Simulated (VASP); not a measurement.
# Rb2Te (Fm-3m): band edges, masses and strain, part 5 of 9

Wanted: where the band edges of Rb2Te lie, how heavy the carriers are and how strain moves the gap. The start is a computed cell from the Materials Project.

VASP 6.6.1, plane waves and PAW; the level of theory is named at each step.

So far, least gap on mesh and path (eV): step 3 (bands on a dense mesh, LDA) 1.66; step 5 (bands with spin-orbit coupling, LDA, spin-orbit coupling) 1.48.

**7. Dielectric tensor, Born charges and zone-centre modes (continued)**

Level of this step: LDA; plane waves and PAW (Rb_sv, Te) (VASP).

OUTCAR, selected parts (step 7):

```text
   k-points           NKPTS =     29   k-points in BZ     NKDIM =     29   number of bands    NBANDS=     18

   NELECT =      24.0000    total number of electrons

  Total       -1.2088425     -1.2088425     -1.2088425      0.0000000      0.0000000     -0.0000000
  in kB      -12.3419274    -12.3419274    -12.3419274      0.0000000      0.0000000     -0.0000000
  external PRESSURE =     -12.3419274 kB  Pullay stress =       0.0000000 kB

 POSITION                                       TOTAL-FORCE (eV/Angst)
 -----------------------------------------------------------------------------------
      2.14055      2.14055      2.14055        -0.000000      0.000000     -0.000000
      6.42166      6.42166      6.42166         0.000000     -0.000000      0.000000
      0.00000      0.00000      0.00000        -0.000000      0.000000      0.000000
 -----------------------------------------------------------------------------------
    total drift:                                0.000000     -0.000000      0.000000

 MACROSCOPIC STATIC DIELECTRIC TENSOR (including local field effects in DFT)
 ------------------------------------------------------
           3.571641    -0.000000     0.000000
          -0.000000     3.571641     0.000000
           0.000000     0.000000     3.571641
 ------------------------------------------------------

 PIEZOELECTRIC TENSOR (including local field effects)  for field in x, y, z        (C/m^2)
          XX          YY          ZZ          XY          YZ          ZX
  --------------------------------------------------------------------------------
  x     0.00000     0.00000     0.00000     0.00000     0.00000     0.00000
  y     0.00000     0.00000     0.00000     0.00000     0.00000     0.00000
  z     0.00000     0.00000     0.00000     0.00000     0.00000     0.00000

 BORN EFFECTIVE CHARGES (including local field effects) (in |e|, cummulative output)
 ---------------------------------------------------------------------------------
 ion    1
    1     0.97796     0.00000     0.00000
    2     0.00000     0.97796     0.00000
    3     0.00000     0.00000     0.97796
 ion    2
    1     0.97796     0.00000     0.00000
    2     0.00000     0.97796     0.00000
    3     0.00000     0.00000     0.97796
 ion    3
    1    -1.95591     0.00000     0.00000
    2     0.00000    -1.95591     0.00000
    3     0.00000     0.00000    -1.95591

 Eigenvectors and eigenvalues of the dynamical matrix
 ----------------------------------------------------

   1 f  =    2.191222 THz    13.767854 2PiTHz   73.091301 cm-1     9.062162 meV
             X         Y         Z           dx          dy          dz
      2.140552  2.140552  2.140552     0.396794    0.237875    0.011843
      6.421656  6.421656  6.421656     0.396794    0.237875    0.011843
      0.000000  0.000000  0.000000    -0.648267   -0.388631   -0.019348

   2 f  =    2.191222 THz    13.767854 2PiTHz   73.091301 cm-1     9.062162 meV
             X         Y         Z           dx          dy          dz
      2.140552  2.140552  2.140552     0.117616   -0.175698   -0.411664
      6.421656  6.421656  6.421656     0.117616   -0.175698   -0.411664
      0.000000  0.000000  0.000000    -0.192156    0.287048    0.672561

   3 f  =    2.191222 THz    13.767854 2PiTHz   73.091301 cm-1     9.062162 meV
             X         Y         Z           dx          dy          dz
      2.140552  2.140552  2.140552     0.207102   -0.355972    0.211100
      6.421656  6.421656  6.421656     0.207102   -0.355972    0.211100
      0.000000  0.000000  0.000000    -0.338355    0.581574   -0.344886

   4 f  =    1.958326 THz    12.304526 2PiTHz   65.322726 cm-1     8.098982 meV
             X         Y         Z           dx          dy          dz
      2.140552  2.140552  2.140552     0.341000    0.609724   -0.109341
      6.421656  6.421656  6.421656    -0.341000   -0.609724    0.109341
      0.000000  0.000000  0.000000     0.000000   -0.000000   -0.000000

   5 f  =    1.958326 THz    12.304526 2PiTHz   65.322726 cm-1     8.098982 meV
             X         Y         Z           dx          dy          dz
      2.140552  2.140552  2.140552     0.593229   -0.285508    0.258000
      6.421656  6.421656  6.421656    -0.593229    0.285508   -0.258000
      0.000000  0.000000  0.000000     0.000000   -0.000000   -0.000000

   6 f  =    1.958326 THz    12.304526 2PiTHz   65.322726 cm-1     8.098982 meV
             X         Y         Z           dx          dy          dz
      2.140552  2.140552  2.140552    -0.178320    0.216151    0.649215
      6.421656  6.421656  6.421656     0.178320   -0.216151   -0.649215
      0.000000  0.000000  0.000000    -0.000000   -0.000000   -0.000000

   7 f/i=    0.002042 THz     0.012828 2PiTHz    0.068102 cm-1     0.008444 meV
             X         Y         Z           dx          dy          dz
      2.140552  2.140552  2.140552     0.521618    0.116996   -0.007501
      6.421656  6.421656  6.421656     0.521618    0.116996   -0.007501
      0.000000  0.000000  0.000000     0.638548    0.143222   -0.009183

   8 f/i=    0.002042 THz     0.012828 2PiTHz    0.068102 cm-1     0.008444 meV
             X         Y         Z           dx          dy          dz
      2.140552  2.140552  2.140552     0.071770   -0.291623    0.442306
      6.421656  6.421656  6.421656     0.071770   -0.291623    0.442306
      0.000000  0.000000  0.000000     0.087859   -0.356996    0.541457

   9 f/i=    0.002042 THz     0.012828 2PiTHz    0.068102 cm-1     0.008444 meV
             X         Y         Z           dx          dy          dz
      2.140552  2.140552  2.140552    -0.092700    0.432548    0.300231
      6.421656  6.421656  6.421656    -0.092700    0.432548    0.300231
      0.000000  0.000000  0.000000    -0.113481    0.529512    0.367533

 MACROSCOPIC STATIC DIELECTRIC TENSOR IONIC CONTRIBUTION
 ------------------------------------------------------
           3.074419     0.000000    -0.000000
           0.000000     3.074419    -0.000000
          -0.000000    -0.000000     3.074419
 ------------------------------------------------------

 ELASTIC MODULI CONTR FROM IONIC RELAXATION (kBar)
 Direction    XX          YY          ZZ          XY          YZ          ZX
 --------------------------------------------------------------------------------
 XX           0.0000      0.0000      0.0000      0.0000      0.0000      0.0000
 YY           0.0000      0.0000      0.0000      0.0000      0.0000      0.0000
 ZZ           0.0000      0.0000      0.0000      0.0000      0.0000      0.0000
 XY           0.0000      0.0000      0.0000    -11.1271      0.0000      0.0000
 YZ           0.0000      0.0000      0.0000      0.0000    -11.1271     -0.0000
 ZX           0.0000      0.0000      0.0000      0.0000     -0.0000    -11.1271
 --------------------------------------------------------------------------------

 PIEZOELECTRIC TENSOR IONIC CONTR  for field in x, y, z        (C/m^2)
          XX          YY          ZZ          XY          YZ          ZX
  --------------------------------------------------------------------------------
  x     0.00000     0.00000     0.00000     0.00000     0.00000     0.00000
  y     0.00000     0.00000     0.00000     0.00000    -0.00000    -0.00000
  z     0.00000     0.00000     0.00000     0.00000     0.00000    -0.00000

[... 7 parts as in an earlier step ...]

[... 3 further parts left out ...]
```

Energies printed during the response cycles are not total energies of the cell. The dielectric response converges more slowly with the mesh than energies do, so tensor and charges may still move on a finer one.

This step gave:

```yaml
bands: 18
irreducible_k_points: 29
pressure_of_the_cell: -1.234 GPa
largest_force_of_the_cell: 0 eV/Å
fermi_energy: -0.1646 eV
valence_top_at_k: 0.5, 0.5, 0
```

Electronic dielectric tensor with local fields:

```
3.57 0.00 0.00
0.00 3.57 0.00
0.00 0.00 3.57
```

Ionic part of the static dielectric tensor:

```
3.07 0.00 0.00
0.00 3.07 0.00
0.00 0.00 3.07
```

Born effective charge (e), principal values of the symmetric part by kind of site:

| atom | atoms with these values | low | middle | high | mean |
| --- | --- | --- | --- | --- | --- |
| Rb1 | 2 | 0.98 | 0.98 | 0.98 | 0.98 |
| Te3 | 1 | -1.96 | -1.96 | -1.96 | -1.96 |

In full for Te3:

```
-1.96  0.00  0.00
 0.00 -1.96  0.00
 0.00  0.00 -1.96
```

Infrared lines, with heights relative to the strongest:

| position (cm⁻¹) | lines merged | squared mode dipole, relative |
| --- | --- | --- |
| 65 | 3 | 0.0 |
| 73 | 3 | 100 |

Transverse limit, no LO-TO splitting. Modes at Γ, with each element's share of the kinetic energy:

| mode | frequency (cm⁻¹) | symmetry | IR | Rb % | Te % |
| --- | --- | --- | --- | --- | --- |
| 1 | -0.1 | acoustic | 4.5e-8 | 57 | 43 |
| 2 | -0.1 | acoustic | 4.5e-8 | 57 | 43 |
| 3 | -0.1 | acoustic | 4.5e-8 | 57 | 43 |
| 4 | 65.3 | T2g | 0 | 100 | 0 |
| 5 | 65.3 | T2g | 0 | 100 | 0 |
| 6 | 65.3 | T2g | 0 | 100 | 0 |
| 7 | 73.1 | T1u | 0.052 | 43 | 57 |
| 8 | 73.1 | T1u | 0.052 | 43 | 57 |
| 9 | 73.1 | T1u | 0.052 | 43 | 57 |

Displacements in mode 4 (65.3 cm⁻¹), the largest set to 1:
```
Rb1 -0.27  0.33  1.00
Rb2  0.27 -0.33 -1.00
Te3  0.00  0.00  0.00
```

Displacements in mode 8 (73.1 cm⁻¹), the largest set to 1:
```
Rb1  0.21 -0.32 -0.75
Rb2  0.21 -0.32 -0.75
Te3 -0.29  0.43  1.00
```

**8. Bands on the mesh of the strain series**

The unstrained gap is taken on the mesh of the strained cells, so that mesh errors cancel.

INCAR reads:

```
SYSTEM = Rb2Te
PREC = Accurate
ENCUT = 400
EDIFF = 1E-06
NELM = 100
ISMEAR = 0
SIGMA = 0.02
LREAL = .FALSE.
ALGO = Normal
GGA = CA
NBANDS = 25
LORBIT = 11
LWAVE = .FALSE.
LCHARG = .FALSE.
KPAR = 4
ISIF = 2
```

POSCAR reads:

```
Rb2Te
1.0
    0.0000000000      4.2811040000      4.2811040000
    4.2811040000      0.0000000000      4.2811040000
    4.2811040000      4.2811040000      0.0000000000
Rb Te
2 1
Direct
    0.2500000000      0.2500000000      0.2500000000
    0.7500000000      0.7500000000      0.7500000000
    0.0000000000      0.0000000000      0.0000000000
```

KPOINTS reads:

```
Automatic mesh
0
Gamma
6 6 6
0 0 0
```

KPOINTS_OPT reads:

```
Line mode
16
Line-mode
Reciprocal
  0.00000000   0.00000000   0.00000000 GAMMA
  0.50000000   0.00000000   0.50000000 X

  0.50000000   0.00000000   0.50000000 X
  0.50000000   0.25000000   0.75000000 W

  0.50000000   0.25000000   0.75000000 W
  0.37500000   0.37500000   0.75000000 K

  0.37500000   0.37500000   0.75000000 K
  0.00000000   0.00000000   0.00000000 GAMMA

  0.00000000   0.00000000   0.00000000 GAMMA
  0.50000000   0.50000000   0.50000000 L

  0.50000000   0.50000000   0.50000000 L
  0.62500000   0.25000000   0.62500000 U

  0.62500000   0.25000000   0.62500000 U
  0.50000000   0.25000000   0.75000000 W

  0.50000000   0.25000000   0.75000000 W
  0.50000000   0.50000000   0.50000000 L

  0.50000000   0.50000000   0.50000000 L
  0.37500000   0.37500000   0.75000000 K

  0.62500000   0.25000000   0.62500000 U
  0.50000000   0.00000000   0.50000000 X
```

PAW data sets: Rb_sv and Te (LDA family, release 64).

On the command line:

```console
$ mpirun -np 4 vasp_std
```

Output:

```text
[... set-up lines as in an earlier step ...]
 entering main loop
       N       E                     dE             d eps       ncg     rms          rms(c)
DAV:   1     0.108123782910E+03    0.10812E+03   -0.79900E+03   800   0.617E+02
DAV:   2     0.147545782516E+00   -0.10798E+03   -0.10426E+03   986   0.152E+02
DAV:   3    -0.952791641114E+01   -0.96755E+01   -0.96357E+01  1324   0.390E+01
DAV:   4    -0.975583460449E+01   -0.22792E+00   -0.22779E+00  1112   0.572E+00
DAV:   5    -0.976411131101E+01   -0.82767E-02   -0.82763E-02  1222   0.844E-01    0.384E+00
DAV:   6    -0.904170537631E+01    0.72241E+00   -0.87022E-01   948   0.285E+00    0.261E+00
DAV:   7    -0.891597725702E+01    0.12573E+00   -0.68265E-01   980   0.210E+00    0.156E+00
DAV:   8    -0.892730024240E+01   -0.11323E-01   -0.16388E-01   885   0.104E+00    0.521E-01
DAV:   9    -0.891425157281E+01    0.13049E-01   -0.48856E-02   859   0.533E-01    0.147E-01
DAV:  10    -0.891527419918E+01   -0.10226E-02   -0.46228E-03  1043   0.197E-01    0.915E-02
DAV:  11    -0.891563471529E+01   -0.36052E-03   -0.10519E-03   956   0.989E-02    0.384E-02
DAV:  12    -0.891562207881E+01    0.12636E-04   -0.76818E-05  1140   0.303E-02    0.267E-02
DAV:  13    -0.891563289857E+01   -0.10820E-04   -0.21142E-05   931   0.186E-02    0.122E-02
DAV:  14    -0.891562848790E+01    0.44107E-05   -0.27121E-05   942   0.134E-02    0.752E-03
DAV:  15    -0.891562829936E+01    0.18854E-06   -0.29128E-06   804   0.514E-03
   1 F= -.89156283E+01 E0= -.89156283E+01  d E =-.799188E-44
 Start KPOINTS_OPT (optional k-point list driver)
k-point batch [1-16\160]
       N       E                     dE             ncg
DAV:   1    -0.234761069331E+04   -0.68073E+04      800
DAV:   2    -0.398968356668E+04   -0.16421E+04     1036
DAV:   3    -0.410967525614E+04   -0.11999E+03     1269
DAV:   4    -0.411281566969E+04   -0.31404E+01     1167
DAV:   5    -0.411289417618E+04   -0.78506E-01     1248
DAV:   6    -0.411289525334E+04   -0.10772E-02     1142
DAV:   7    -0.411289527398E+04   -0.20640E-04     1232
DAV:   8    -0.411289527440E+04   -0.42189E-06      878
[...]
k-point batch [145-160\160]
       N       E                     dE             ncg
DAV:   1    -0.224340920440E+04   -0.10466E+05      800
DAV:   2    -0.395859565047E+04   -0.17152E+04      968
DAV:   3    -0.410833485669E+04   -0.14974E+03     1355
DAV:   4    -0.411346733763E+04   -0.51325E+01     1135
DAV:   5    -0.411362837925E+04   -0.16104E+00     1277
DAV:   6    -0.411363201016E+04   -0.36309E-02     1144
DAV:   7    -0.411363204831E+04   -0.38151E-04     1245
DAV:   8    -0.411363204915E+04   -0.83826E-06      968
```

The job ended after 28 s (4 MPI ranks of Intel Xeon 6975P-C (Granite Rapids), shared host; peak memory 0.89 GiB; 1.8 min of CPU time).

OUTCAR, selected parts (step 8):

```text
   k-points           NKPTS =     16   k-points in BZ     NKDIM =     16   number of bands    NBANDS=     25

   NELECT =      24.0000    total number of electrons

 E-fermi :  -0.1224

 k-point     1 :       0.0000    0.0000    0.0000
  band No.  band energies     occupation
    ...
      8     -10.6967      2.00000
      9      -8.9126      2.00000
     10      -0.5214      2.00000
     11      -0.5214      2.00000
     12      -0.5214      2.00000
     13       1.3460      0.00000
     14       3.9224      0.00000
     15       3.9224      0.00000
     16       5.8863      0.00000
     17       5.8863      0.00000
    ...

  Total       -1.2071877     -1.2071877     -1.2071877     -0.0000000     -0.0000000      0.0000000
  in kB      -12.3250323    -12.3250323    -12.3250323     -0.0000000     -0.0000000      0.0000000
  external PRESSURE =     -12.3250323 kB  Pullay stress =       0.0000000 kB

 POSITION                                       TOTAL-FORCE (eV/Angst)
 -----------------------------------------------------------------------------------
      2.14055      2.14055      2.14055        -0.000000     -0.000000     -0.000000
      6.42166      6.42166      6.42166         0.000000      0.000000      0.000000
      0.00000      0.00000      0.00000        -0.000000      0.000000      0.000000
 -----------------------------------------------------------------------------------
    total drift:                                0.000000     -0.000000      0.000000

  FREE ENERGIE OF THE ION-ELECTRON SYSTEM (eV)
  ---------------------------------------------------
  free  energy   TOTEN  =        -8.9156282994 eV

  energy  without entropy=       -8.9156282994  energy(sigma->0) =       -8.91562830

[... 9 parts as in an earlier step ...]

[... 7 further parts left out ...]
```

This step gave:

```yaml
scf_cycles: 15
bands: 25
irreducible_k_points: 16
free_energy_toten: -8.916 eV
fermi_energy: -0.1224 eV
pressure: -1.233 GPa
least_gap_on_mesh_and_path: 1.662 eV
least_direct_gap_on_mesh_and_path: 1.867 eV
```

Electronic bands along the path, in eV, zero at the valence-band top; v1 is the highest filled band, c1 the lowest empty one:

| point | v4 | v3 | v2 | v1 | c1 | c2 | c3 | c4 |
| --- | --- | --- | --- | --- | --- | --- | --- | --- |
| Γ | -8.60 | -0.21 | -0.21 | -0.21 | 1.66 | 4.24 | 4.24 | 6.20 |
| 0.53 of the way | -8.45 | -0.64 | -0.09 | -0.09 | 3.02 | 3.83 | 4.65 | 4.68 |
| X | -8.36 | -0.80 | 0.00 | 0.00 | 2.84 | 3.77 | 5.18 | 5.42 |
| 0.47 of the way | -8.36 | -0.70 | -0.11 | 0.00 | 2.91 | 3.92 | 4.99 | 5.39 |
| W | -8.36 | -0.42 | -0.42 | -0.01 | 3.01 | 4.38 | 4.38 | 5.26 |
| 0.53 of the way | -8.36 | -0.56 | -0.27 | -0.01 | 3.01 | 4.11 | 4.72 | 5.26 |
| K | -8.36 | -0.60 | -0.22 | -0.02 | 3.02 | 4.02 | 4.97 | 5.27 |
| 0.53 of the way | -8.47 | -0.52 | -0.16 | -0.13 | 2.87 | 4.20 | 4.31 | 5.28 |
| Γ | -8.60 | -0.21 | -0.21 | -0.21 | 1.66 | 4.24 | 4.24 | 6.20 |
| 0.47 of the way | -8.50 | -0.48 | -0.15 | -0.15 | 2.54 | 4.32 | 4.32 | 5.23 |
| L | -8.40 | -0.62 | -0.08 | -0.08 | 3.55 | 3.94 | 4.54 | 4.54 |
| 0.47 of the way | -8.38 | -0.55 | -0.21 | -0.06 | 3.46 | 3.88 | 4.71 | 4.72 |
| U | -8.36 | -0.60 | -0.22 | -0.02 | 3.02 | 4.02 | 4.97 | 5.27 |
| 0.47 of the way | -8.36 | -0.56 | -0.27 | -0.01 | 3.01 | 4.11 | 4.72 | 5.26 |
| W | -8.36 | -0.42 | -0.42 | -0.01 | 3.01 | 4.38 | 4.38 | 5.26 |
| 0.47 of the way | -8.38 | -0.51 | -0.28 | -0.04 | 3.29 | 4.07 | 4.63 | 4.84 |
| L | -8.40 | -0.62 | -0.08 | -0.08 | 3.55 | 3.94 | 4.54 | 4.54 |
| 0.47 of the way | -8.38 | -0.55 | -0.21 | -0.06 | 3.46 | 3.88 | 4.71 | 4.72 |
| K | -8.36 | -0.60 | -0.22 | -0.02 | 3.02 | 4.02 | 4.97 | 5.27 |
| jump to U | -8.36 | -0.60 | -0.22 | -0.02 | 3.02 | 4.02 | 4.97 | 5.27 |
| 0.47 of the way | -8.36 | -0.74 | -0.07 | -0.01 | 2.89 | 3.86 | 5.21 | 5.22 |
| X | -8.36 | -0.80 | 0.00 | 0.00 | 2.84 | 3.77 | 5.18 | 5.42 |

Of the projections kept (Rb, Te), the largest for each band there; the rest of the weight can lie on other orbitals:

| point | v4 | v3 | v2 | v1 | c1 | c2 | c3 | c4 |
| --- | --- | --- | --- | --- | --- | --- | --- | --- |
| Γ | Te 0.99 | Te 0.93 | Te 0.93 | Te 0.93 | Te 0.52 | Rb 0.90 | Rb 0.90 | Rb 0.62 |
| X | Te 0.89 | Te 0.90 | Te 0.91 | Te 0.91 | Rb 0.90 | Rb 0.88 | Rb 1.00 | Te 0.71 |
| W | Te 0.89 | Te 0.90 | Te 0.90 | Te 0.90 | Rb 0.82 | Rb 0.63 | Rb 0.63 | Rb 0.85 |
| K | Te 0.89 | Te 0.90 | Te 0.89 | Te 0.91 | Rb 0.80 | Rb 0.71 | Te 0.56 | Rb 0.86 |
| Γ | Te 0.99 | Te 0.93 | Te 0.93 | Te 0.93 | Te 0.52 | Rb 0.90 | Rb 0.90 | Rb 0.62 |
| L | Te 0.90 | Te 0.87 | Te 0.92 | Te 0.92 | Rb 0.67 | Te 0.62 | Rb 0.87 | Rb 0.87 |

The value for the least gap on mesh and path stays at 1.66 eV, as in step 3 (changed since: k-mesh 6×6×6 and points per path segment 16).

(Continued in part 6 of 9.)

[Lines on the potential files, build, host, timing and source positions are cut from VASP's logs without a mark.]

[Logs are printed without paths, hosts, clocks, repeated set-up lines and the standing remarks that a program may print on its own settings, such as how far it seeks lower states.]

[Hosts, paths, dates, database ids (printed as entryN), source tags and the programs' standing remarks are cut or masked in the printed files.]

[In band tables of VASP the shares of atoms and orbitals are scaled to a sum of 1 inside the atoms' spheres.]

[Gaps and slopes under strain along one axis are those of the sampled path and mesh points; where strain splits equal valleys, another of them can be the edge.]
